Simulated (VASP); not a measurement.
# Te2Au: accuracy against cost in the k-mesh and plane-wave cutoff, part 3 of 3

A convergence test on Te2Au: the k-mesh and plane-wave cutoff. The atoms are off their equilibrium sites, so that forces can be compared too. The series runs use LDA. The atoms of the start are displaced at random from the sites of a C2/m cell.

VASP 6.6.1; LDA; plane waves and PAW (Te, Au).

Still holding for the runs below: This run has no spin polarisation. Its electron count is odd, so without a moment it is a metal by construction. The k-mesh is coarse for a metal.

So far. Step 14 (Plane-wave cutoff: ENCUT = 230): Against the run before the energy moves by -8.26 meV an atom and the pressure by +2.40 GPa, after 13 cycles in 8.2 s.

### Step 15. Plane-wave cutoff: ENCUT = 260

INCAR

```
SYSTEM = Te2Au
PREC = Accurate
ENCUT = 260
EDIFF = 1E-06
NELM = 100
ISMEAR = -1
SIGMA = 0.05
LREAL = .FALSE.
ALGO = Normal
GGA = CA
NBANDS = 17
LASPH = .TRUE.
LORBIT = 11
LWAVE = .FALSE.
LCHARG = .FALSE.
KPAR = 4
ISIF = 2
```

POSCAR

```
Te2Au
1.0
    3.5973500000     -2.2073000000      0.0000000000
    3.5973500000      2.2073000000      0.0000000000
   -0.0033627501      0.0000000000      5.0702988849
Te Au
2 1
Direct
    0.6968720000      0.6977700000      0.2942090000
    0.3079330000      0.3122110000      0.7121490000
   -0.0030480000      0.0062200000     -0.0025790000
```

KPOINTS

```
Automatic mesh
0
Gamma
6 6 5
0 0 0
```

Potentials, in the order of the species: Te and Au (PBE family, release 64).

Command:

```console
$ mpirun -np 4 vasp_std
```

Log:

```text
[... set-up lines as in an earlier step ...]
 entering main loop
       N       E                     dE             d eps       ncg     rms          rms(c)
DAV:   1     0.652047453580E+02    0.65205E+02   -0.63042E+03  3280   0.620E+02
DAV:   2    -0.106020244684E+02   -0.75807E+02   -0.74189E+02  4032   0.151E+02
DAV:   3    -0.130211202594E+02   -0.24191E+01   -0.24039E+01  3481   0.281E+01
DAV:   4    -0.130534250602E+02   -0.32305E-01   -0.32288E-01  4332   0.350E+00
[...]
DAV:  11    -0.123021703931E+02    0.74019E-04   -0.18692E-04  3497   0.128E-01    0.363E-02
DAV:  12    -0.123021687254E+02    0.16677E-05   -0.57171E-05  3651   0.574E-02    0.319E-02
DAV:  13    -0.123021682707E+02    0.45469E-06   -0.21564E-06  2924   0.113E-02
   1 F= -.12302168E+02 E0= -.12294418E+02  d E =-.155007E-01
```

It took 8.4 s on 4 MPI ranks of AMD EPYC 7R43, shared host; peak memory 0.51 GiB.

From OUTCAR (step 15):

```text
  Total       -0.8385909     -2.5428342     -1.5568816     -0.0201543      0.0014791     -0.4846294
  in kB      -16.6860341    -50.5965632    -30.9783697     -0.4010243      0.0294311     -9.6430124
  external PRESSURE =     -32.7536557 kB  Pullay stress =       0.0000000 kB

 POSITION                                       TOTAL-FORCE (eV/Angst)
 -----------------------------------------------------------------------------------
      5.01603      0.00198      1.49173        -0.151347      0.016668     -0.086185
      2.22848      0.00944      3.61081         0.139139      0.020731     -0.021019
      3.60541     -2.18684      5.05722         0.012208     -0.037399      0.107204
 -----------------------------------------------------------------------------------
    total drift:                               -0.000055     -0.000157      0.000094

  FREE ENERGIE OF THE ION-ELECTRON SYSTEM (eV)
  ---------------------------------------------------
  free  energy   TOTEN  =       -12.3021682707 eV

  energy  without entropy=      -12.2866675737  energy(sigma->0) =      -12.29441792

[... 1 part as in an earlier step ...]

[... 2 further parts left out ...]
[key lines of the parts left out:]
E-fermi :   7.0757
```

Against the run before the energy moves by -5.91 meV an atom and the pressure by +0.85 GPa, after 13 cycles in 8.4 s.

### Step 16. Plane-wave cutoff: ENCUT = 300

Changes to INCAR since step 15:

```diff
@@ -2,3 +2,3 @@
 PREC = Accurate
-ENCUT = 260
+ENCUT = 300
 EDIFF = 1E-06
```

POSCAR is that of step 15.

KPOINTS is that of step 15.

Command:

```console
$ mpirun -np 4 vasp_std
```

Log:

```text
[... set-up lines as in an earlier step ...]
 entering main loop
       N       E                     dE             d eps       ncg     rms          rms(c)
DAV:   1     0.742855020321E+02    0.74286E+02   -0.69142E+03  3280   0.703E+02
DAV:   2    -0.101191085996E+02   -0.84405E+02   -0.82478E+02  3917   0.162E+02
DAV:   3    -0.130114624418E+02   -0.28924E+01   -0.28717E+01  3684   0.312E+01
DAV:   4    -0.130509738265E+02   -0.39511E-01   -0.39500E-01  4551   0.388E+00
[...]
DAV:  11    -0.122950392427E+02    0.76835E-04   -0.19102E-04  3548   0.131E-01    0.367E-02
DAV:  12    -0.122950376148E+02    0.16279E-05   -0.60020E-05  3601   0.588E-02    0.316E-02
DAV:  13    -0.122950371010E+02    0.51377E-06   -0.24350E-06  3089   0.123E-02
   1 F= -.12295037E+02 E0= -.12287289E+02  d E =-.154962E-01
```

The job ended after 9.2 s (4 MPI ranks; peak memory 0.55 GiB).

From OUTCAR (step 16):

```text
  Total       -0.9023663     -2.6034075     -1.6186379     -0.0202191      0.0012653     -0.4810335
  in kB      -17.9550169    -51.8018318    -32.2071786     -0.4023141      0.0251773     -9.5714615
  external PRESSURE =     -33.9880091 kB  Pullay stress =       0.0000000 kB

 POSITION                                       TOTAL-FORCE (eV/Angst)
 -----------------------------------------------------------------------------------
      5.01603      0.00198      1.49173        -0.151364      0.016587     -0.086056
      2.22848      0.00944      3.61081         0.139273      0.020672     -0.020954
      3.60541     -2.18684      5.05722         0.012091     -0.037259      0.107011
 -----------------------------------------------------------------------------------
    total drift:                               -0.000032     -0.000123     -0.000016

  FREE ENERGIE OF THE ION-ELECTRON SYSTEM (eV)
  ---------------------------------------------------
  free  energy   TOTEN  =       -12.2950371010 eV

  energy  without entropy=      -12.2795408995  energy(sigma->0) =      -12.28728900

[... 1 part as in an earlier step ...]

[... 2 further parts left out ...]
[key lines of the parts left out:]
E-fermi :   7.0751
```

Against the run before the energy moves by +2.38 meV an atom and the pressure by -0.12 GPa, after 13 cycles in 9.2 s.

### Step 17. Plane-wave cutoff: ENCUT = 370

Changes to INCAR since step 16:

```diff
@@ -2,3 +2,3 @@
 PREC = Accurate
-ENCUT = 300
+ENCUT = 370
 EDIFF = 1E-06
```

POSCAR is that of step 16.

KPOINTS is that of step 16.

Command:

```console
$ mpirun -np 4 vasp_std
```

Log:

```text
[... set-up lines as in an earlier step ...]
 entering main loop
       N       E                     dE             d eps       ncg     rms          rms(c)
DAV:   1     0.866086785206E+02    0.86609E+02   -0.78137E+03  3216   0.840E+02
DAV:   2    -0.963608273936E+01   -0.96245E+02   -0.93896E+02  3950   0.179E+02
DAV:   3    -0.129961133398E+02   -0.33600E+01   -0.33343E+01  3621   0.344E+01
DAV:   4    -0.130425802269E+02   -0.46467E-01   -0.46452E-01  4556   0.438E+00
[...]
DAV:  11    -0.122821474411E+02    0.72348E-04   -0.17803E-04  3550   0.126E-01    0.381E-02
DAV:  12    -0.122821451085E+02    0.23326E-05   -0.59862E-05  3582   0.600E-02    0.309E-02
DAV:  13    -0.122821446442E+02    0.46429E-06   -0.24495E-06  3119   0.122E-02
   1 F= -.12282145E+02 E0= -.12274401E+02  d E =-.154879E-01
```

Elapsed: 12 s, on 4 MPI ranks; peak memory 0.68 GiB.

Parts of OUTCAR (step 17):

```text
  Total       -0.8638172     -2.5719777     -1.5868176     -0.0201552      0.0013348     -0.4856118
  in kB      -17.1879789    -51.1764516    -31.5740270     -0.4010413      0.0265602     -9.6625593
  external PRESSURE =     -33.3128191 kB  Pullay stress =       0.0000000 kB

 POSITION                                       TOTAL-FORCE (eV/Angst)
 -----------------------------------------------------------------------------------
      5.01603      0.00198      1.49173        -0.150757      0.016443     -0.084200
      2.22848      0.00944      3.61081         0.138853      0.020481     -0.022512
      3.60541     -2.18684      5.05722         0.011904     -0.036925      0.106712
 -----------------------------------------------------------------------------------
    total drift:                               -0.000039      0.000108      0.000078

  FREE ENERGIE OF THE ION-ELECTRON SYSTEM (eV)
  ---------------------------------------------------
  free  energy   TOTEN  =       -12.2821446442 eV

  energy  without entropy=      -12.2666567623  energy(sigma->0) =      -12.27440070

[... 1 part as in an earlier step ...]

[... 2 further parts left out ...]
[key lines of the parts left out:]
E-fermi :   7.0744
```

Against the run before the energy moves by +4.30 meV an atom and the pressure by +0.07 GPa, after 13 cycles in 12 s.

### Step 18. Plane-wave cutoff: ENCUT = 460

Changes to INCAR since step 17:

```diff
@@ -2,3 +2,3 @@
 PREC = Accurate
-ENCUT = 370
+ENCUT = 460
 EDIFF = 1E-06
```

POSCAR is that of step 17.

KPOINTS is that of step 17.

Command:

```console
$ mpirun -np 4 vasp_std
```

Log:

```text
[... set-up lines as in an earlier step ...]
 entering main loop
       N       E                     dE             d eps       ncg     rms          rms(c)
DAV:   1     0.100771289740E+03    0.10077E+03   -0.88631E+03  3152   0.101E+03
DAV:   2    -0.897444472213E+01   -0.10975E+03   -0.10705E+03  3960   0.196E+02
DAV:   3    -0.129880335008E+02   -0.40136E+01   -0.39792E+01  3725   0.387E+01
DAV:   4    -0.130420122228E+02   -0.53979E-01   -0.53956E-01  4364   0.474E+00
[...]
DAV:  11    -0.122815631698E+02    0.72978E-04   -0.18275E-04  3542   0.127E-01    0.387E-02
DAV:  12    -0.122815609547E+02    0.22151E-05   -0.59834E-05  3652   0.600E-02    0.318E-02
DAV:  13    -0.122815604558E+02    0.49890E-06   -0.24348E-06  3060   0.125E-02
   1 F= -.12281560E+02 E0= -.12273817E+02  d E =-.154870E-01
```

It took 16 s on 4 MPI ranks; peak memory 0.8 GiB; 64 s of CPU time.

From OUTCAR (step 18):

```text
  Total       -0.8239104     -2.5335411     -1.5480806     -0.0201630      0.0012930     -0.4863027
  in kB      -16.3939257    -50.4116506    -30.8032492     -0.4011981      0.0257277     -9.6763064
  external PRESSURE =     -32.5362752 kB  Pullay stress =       0.0000000 kB

 POSITION                                       TOTAL-FORCE (eV/Angst)
 -----------------------------------------------------------------------------------
      5.01603      0.00198      1.49173        -0.150344      0.016506     -0.084075
      2.22848      0.00944      3.61081         0.138511      0.020509     -0.022637
      3.60541     -2.18684      5.05722         0.011833     -0.037015      0.106713
 -----------------------------------------------------------------------------------
    total drift:                               -0.000031     -0.000054     -0.000031

  FREE ENERGIE OF THE ION-ELECTRON SYSTEM (eV)
  ---------------------------------------------------
  free  energy   TOTEN  =       -12.2815604558 eV

  energy  without entropy=      -12.2660734264  energy(sigma->0) =      -12.27381694

[... 1 part as in an earlier step ...]

[... 2 further parts left out ...]
[key lines of the parts left out:]
E-fermi :   7.0742
```

Against the run before the energy moves by +0.19 meV an atom and the pressure by +0.08 GPa, after 13 cycles in 16 s.

### Step 19. The plane-wave cutoff series as a table

This step: convergence of LDA results with the cutoff; plane waves and PAW (VASP 6.6.1).

Derived from the runs above.

Differences are taken from the run with ENCUT = 460. Results of the series, by row:

| setting | status | energy less the reference (meV/atom) | pressure (GPa) | largest force difference (meV/Å) | SCF cycles | wall time (s) |
| --- | --- | --- | --- | --- | --- | --- |
| ENCUT = 140 | converged | 373.7 | -72.17 | 39.62 | 13 | 3.6 |
| ENCUT = 170 | converged | 90.4 | -25.55 | 31.17 | 13 | 5.2 |
| ENCUT = 210 | converged | 7.306 | -6.524 | 9.806 | 13 | 5.8 |
| ENCUT = 230 | converged | -0.9538 | -4.124 | 2.218 | 13 | 8.2 |
| ENCUT = 260 | converged | -6.867 | -3.275 | 2.11 | 13 | 8.4 |
| ENCUT = 300 | converged | -4.491 | -3.399 | 1.981 | 13 | 9.2 |
| ENCUT = 370 | converged | -0.1946 | -3.331 | 0.413 | 13 | 11.6 |
| ENCUT = 460 | converged | 0 | -3.254 | 0 | 13 | 16.4 |

### Step 20. Results

* k-mesh from which the energy stays within 10 meV/atom of the reference: 3 3 3
* k-mesh from which the energy stays within 1 meV/atom of the reference: 9 9 7
* k-mesh from which the pressure stays within 0.2 GPa of the reference: 3 3 2
* spread of the pressure over the k-mesh: 0.687 GPa
* spread of the energy over the k-mesh: 79.5 meV/atom
* plane-wave cutoff from which the energy stays within 10 meV/atom of the reference: ENCUT = 210
* plane-wave cutoff from which the energy stays within 1 meV/atom of the reference: ENCUT = 370
* plane-wave cutoff from which the pressure stays within 0.2 GPa of the reference: ENCUT = 260
* spread of the pressure over the plane-wave cutoff: 68.9 GPa
* spread of the energy over the plane-wave cutoff: 381 meV/atom

In words: From 9 9 7 on, the energy stays within 1 meV an atom of the reference, at 62 % of its time. The pressure holds within 0.2 GPa from 3 3 2 on. The energy swings above and below the reference, since the sum over k-points is not variational. A metal's Fermi surface slows this convergence. From ENCUT = 370 on, the energy stays within 1 meV an atom of the reference, at 71 % of its time. The pressure holds within 0.2 GPa from ENCUT = 260 on. These cutoffs are 0.6 to 2 times the default of the data sets, about 230 eV; at the default the run is off by -1.0 meV an atom, -0.87 GPa, 2.2 meV/Å in forces, and at 1.3 times by -4.5 meV an atom, -0.15 GPa, 2.0 meV/Å in forces. Energy differences between like cells converge faster than these totals. Differences are taken from the run with 11 11 8, which is itself not the exact limit. The run at 2 2 2 is over 30 meV an atom or 2 GPa off and describes the material poorly. The runs at ENCUT = 140; ENCUT = 170; ENCUT = 210 are over 30 meV an atom or 2 GPa off and describe the material poorly.

[Lines on the potential files, build, host, timing and source positions are cut from VASP's logs without a mark.]

[Logs are printed without paths, hosts, clocks, repeated set-up lines and the standing remarks that a program may print on its own settings, such as how far it seeks lower states.]

[Hosts, paths, dates, database ids (printed as entryN), source tags and the programs' standing remarks are cut or masked in the printed files.]

[A measured line is paired with the nearest computed mode of its activity, which favours agreement.]

[In band tables of VASP the shares of atoms and orbitals are scaled to a sum of 1 inside the atoms' spheres.]
